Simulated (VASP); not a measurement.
# HfTaN₂: response to an epitaxial strain

HfTaN₂, R-3m (no. 166), 12 atoms in the cell. PBEsol, relaxations at fixed in-plane lattice; PAW potentials Ta_pv, Hf_pv, N (PBE set).

## Input

INCAR.step1:
```
SYSTEM = HfTaN2
PREC = Accurate
ENCUT = 550
EDIFF = 1E-7
ISMEAR = 1
SIGMA = 0.1
LREAL = .False.
LASPH = .True.
NELM = 100
ALGO = Normal
LWAVE = .False.
LCHARG = .False.
GGA = PS
IBRION = 2
NSW = 40
ISIF = 3
EDIFFG = -0.01
POTIM = 0.5
KPAR = 8
```

INCAR.step2, as INCAR.step1 but for:
```
+ LATTICE_CONSTRAINTS = .FALSE. .FALSE. .TRUE.
```

KPOINTS:
```
k-points
0
Gamma
  10 10 2
```

POSCAR.step1:
```
HfTaN2
1.0
    3.1726319700      0.0000000000      0.0000000000
   -1.5863159900      2.7475798900      0.0000000000
    0.0000000000      0.0000000000     15.4031672600
Ta Hf N
3 3 6
Direct
    0.6666666700      0.3333333300      0.8333333300
    0.3333333300      0.6666666700      0.1666666700
    0.0000000000      0.0000000000      0.5000000000
    0.0000000000      0.0000000000      0.0000000000
    0.6666666700      0.3333333300      0.3333333300
    0.3333333300      0.6666666700      0.6666666700
    0.0000000000      0.0000000000      0.7497020000
    0.3333333300      0.6666666700      0.9169646700
    0.6666666700      0.3333333300      0.0830353300
    0.0000000000      0.0000000000      0.2502980000
    0.3333333300      0.6666666700      0.4163686700
    0.6666666700      0.3333333300      0.5836313300
```

POSCAR.step2:
```
HfTaN2
1.0
    3.1388090900      0.0000000001      0.0000000000
   -1.5694045499      2.7182884164      0.0000000000
    0.0000000000      0.0000000000     15.2783869194
Ta Hf N
3 3 6
Direct
    0.6666666700      0.3333333300      0.8333333300
    0.3333333300      0.6666666700      0.1666666700
    0.0000000000      0.0000000000      0.5000000000
    0.0000000000      0.0000000000      0.0000000000
    0.6666666700      0.3333333300      0.3333333300
    0.3333333300      0.6666666700      0.6666666700
    1.0000000000      1.0000000000      0.7505805113
    0.3333333300      0.6666666700      0.9160861587
    0.6666666700      0.3333333300      0.0839138413
    0.0000000000      0.0000000000      0.2494194887
    0.3333333300      0.6666666700      0.4172471813
    0.6666666700      0.3333333300      0.5827528187
```

POSCAR.step3:
```
HfTaN2
1.0
    3.0760329082      0.0000000001      0.0000000000
   -1.5380164589      2.6639226481      0.0000000000
    0.0000000000      0.0000000000     15.2783869194
Ta Hf N
3 3 6
Direct
    0.6666666700      0.3333333300      0.8333333300
    0.3333333300      0.6666666700      0.1666666700
    0.0000000000      0.0000000000      0.5000000000
    0.0000000000      0.0000000000      0.0000000000
    0.6666666700      0.3333333300      0.3333333300
    0.3333333300      0.6666666700      0.6666666700
    1.0000000000      1.0000000000      0.7505805113
    0.3333333300      0.6666666700      0.9160861587
    0.6666666700      0.3333333300      0.0839138413
    0.0000000000      0.0000000000      0.2494194887
    0.3333333300      0.6666666700      0.4172471813
    0.6666666700      0.3333333300      0.5827528187
```

POSCAR.step4:
```
HfTaN2
1.0
    3.1074209991      0.0000000001      0.0000000000
   -1.5537105044      2.6911055323      0.0000000000
    0.0000000000      0.0000000000     15.2783869194
Ta Hf N
3 3 6
Direct
    0.6666666700      0.3333333300      0.8333333300
    0.3333333300      0.6666666700      0.1666666700
    0.0000000000      0.0000000000      0.5000000000
    0.0000000000      0.0000000000      0.0000000000
    0.6666666700      0.3333333300      0.3333333300
    0.3333333300      0.6666666700      0.6666666700
    1.0000000000      1.0000000000      0.7505805113
    0.3333333300      0.6666666700      0.9160861587
    0.6666666700      0.3333333300      0.0839138413
    0.0000000000      0.0000000000      0.2494194887
    0.3333333300      0.6666666700      0.4172471813
    0.6666666700      0.3333333300      0.5827528187
```

POSCAR.step5:
```
HfTaN2
1.0
    3.1701971809      0.0000000001      0.0000000000
   -1.5850985954      2.7454713006      0.0000000000
    0.0000000000      0.0000000000     15.2783869194
Ta Hf N
3 3 6
Direct
    0.6666666700      0.3333333300      0.8333333300
    0.3333333300      0.6666666700      0.1666666700
    0.0000000000      0.0000000000      0.5000000000
    0.0000000000      0.0000000000      0.0000000000
    0.6666666700      0.3333333300      0.3333333300
    0.3333333300      0.6666666700      0.6666666700
    1.0000000000      1.0000000000      0.7505805113
    0.3333333300      0.6666666700      0.9160861587
    0.6666666700      0.3333333300      0.0839138413
    0.0000000000      0.0000000000      0.2494194887
    0.3333333300      0.6666666700      0.4172471813
    0.6666666700      0.3333333300      0.5827528187
```

POSCAR.step6:
```
HfTaN2
1.0
    3.2015852718      0.0000000001      0.0000000000
   -1.6007926409      2.7726541848      0.0000000000
    0.0000000000      0.0000000000     15.2783869194
Ta Hf N
3 3 6
Direct
    0.6666666700      0.3333333300      0.8333333300
    0.3333333300      0.6666666700      0.1666666700
    0.0000000000      0.0000000000      0.5000000000
    0.0000000000      0.0000000000      0.0000000000
    0.6666666700      0.3333333300      0.3333333300
    0.3333333300      0.6666666700      0.6666666700
    1.0000000000      1.0000000000      0.7505805113
    0.3333333300      0.6666666700      0.9160861587
    0.6666666700      0.3333333300      0.0839138413
    0.0000000000      0.0000000000      0.2494194887
    0.3333333300      0.6666666700      0.4172471813
    0.6666666700      0.3333333300      0.5827528187
```

Commands (each step's output is kept before the next begins):
```
cat potpaw_PBE.64/Ta_pv/POTCAR potpaw_PBE.64/Hf_pv/POTCAR potpaw_PBE.64/N/POTCAR > POTCAR
cp INCAR.step1 INCAR
cp POSCAR.step1 POSCAR
mpirun -np 8 vasp_std > vasp.out
# POSCAR: the relaxed cell with a and b scaled by 1
cp INCAR.step2 INCAR
cp POSCAR.step2 POSCAR
mpirun -np 8 vasp_std > vasp.out
# POSCAR: the relaxed cell with a and b scaled by 0.98
cp POSCAR.step3 POSCAR
mpirun -np 8 vasp_std > vasp.out
# POSCAR: the relaxed cell with a and b scaled by 0.99
cp POSCAR.step4 POSCAR
mpirun -np 8 vasp_std > vasp.out
# POSCAR: the relaxed cell with a and b scaled by 1.01
cp POSCAR.step5 POSCAR
mpirun -np 8 vasp_std > vasp.out
# POSCAR: the relaxed cell with a and b scaled by 1.02
cp POSCAR.step6 POSCAR
mpirun -np 8 vasp_std > vasp.out
```

## Result

- d ln c / d ln a, c relaxed at each in-plane lattice: -1.06
- Biaxial modulus (GPa): 459

Cells held at set in-plane strains, c relaxed:

| In-plane strain (%) | c (Å) | In-plane stress (GPa, compression positive) | Energy (meV/atom) |
|---|---|---|---|
| -2.0 | 15.6273 | 9.39 | 14.3 |
| -1.0 | 15.4322 | 5.25 | 3.9 |
| 0.0 | 15.2784 | 0.11 | 0.0 |
| 1.0 | 15.1279 | -4.59 | 3.0 |
| 2.0 | 14.9677 | -8.62 | 11.7 |

Limits: a metal's c can move with the k mesh, which wasn't varied here.

VASP 6.6.1 took 601 s on 8 cores (AMD EPYC 9R14 (Zen 4)), a shared host.
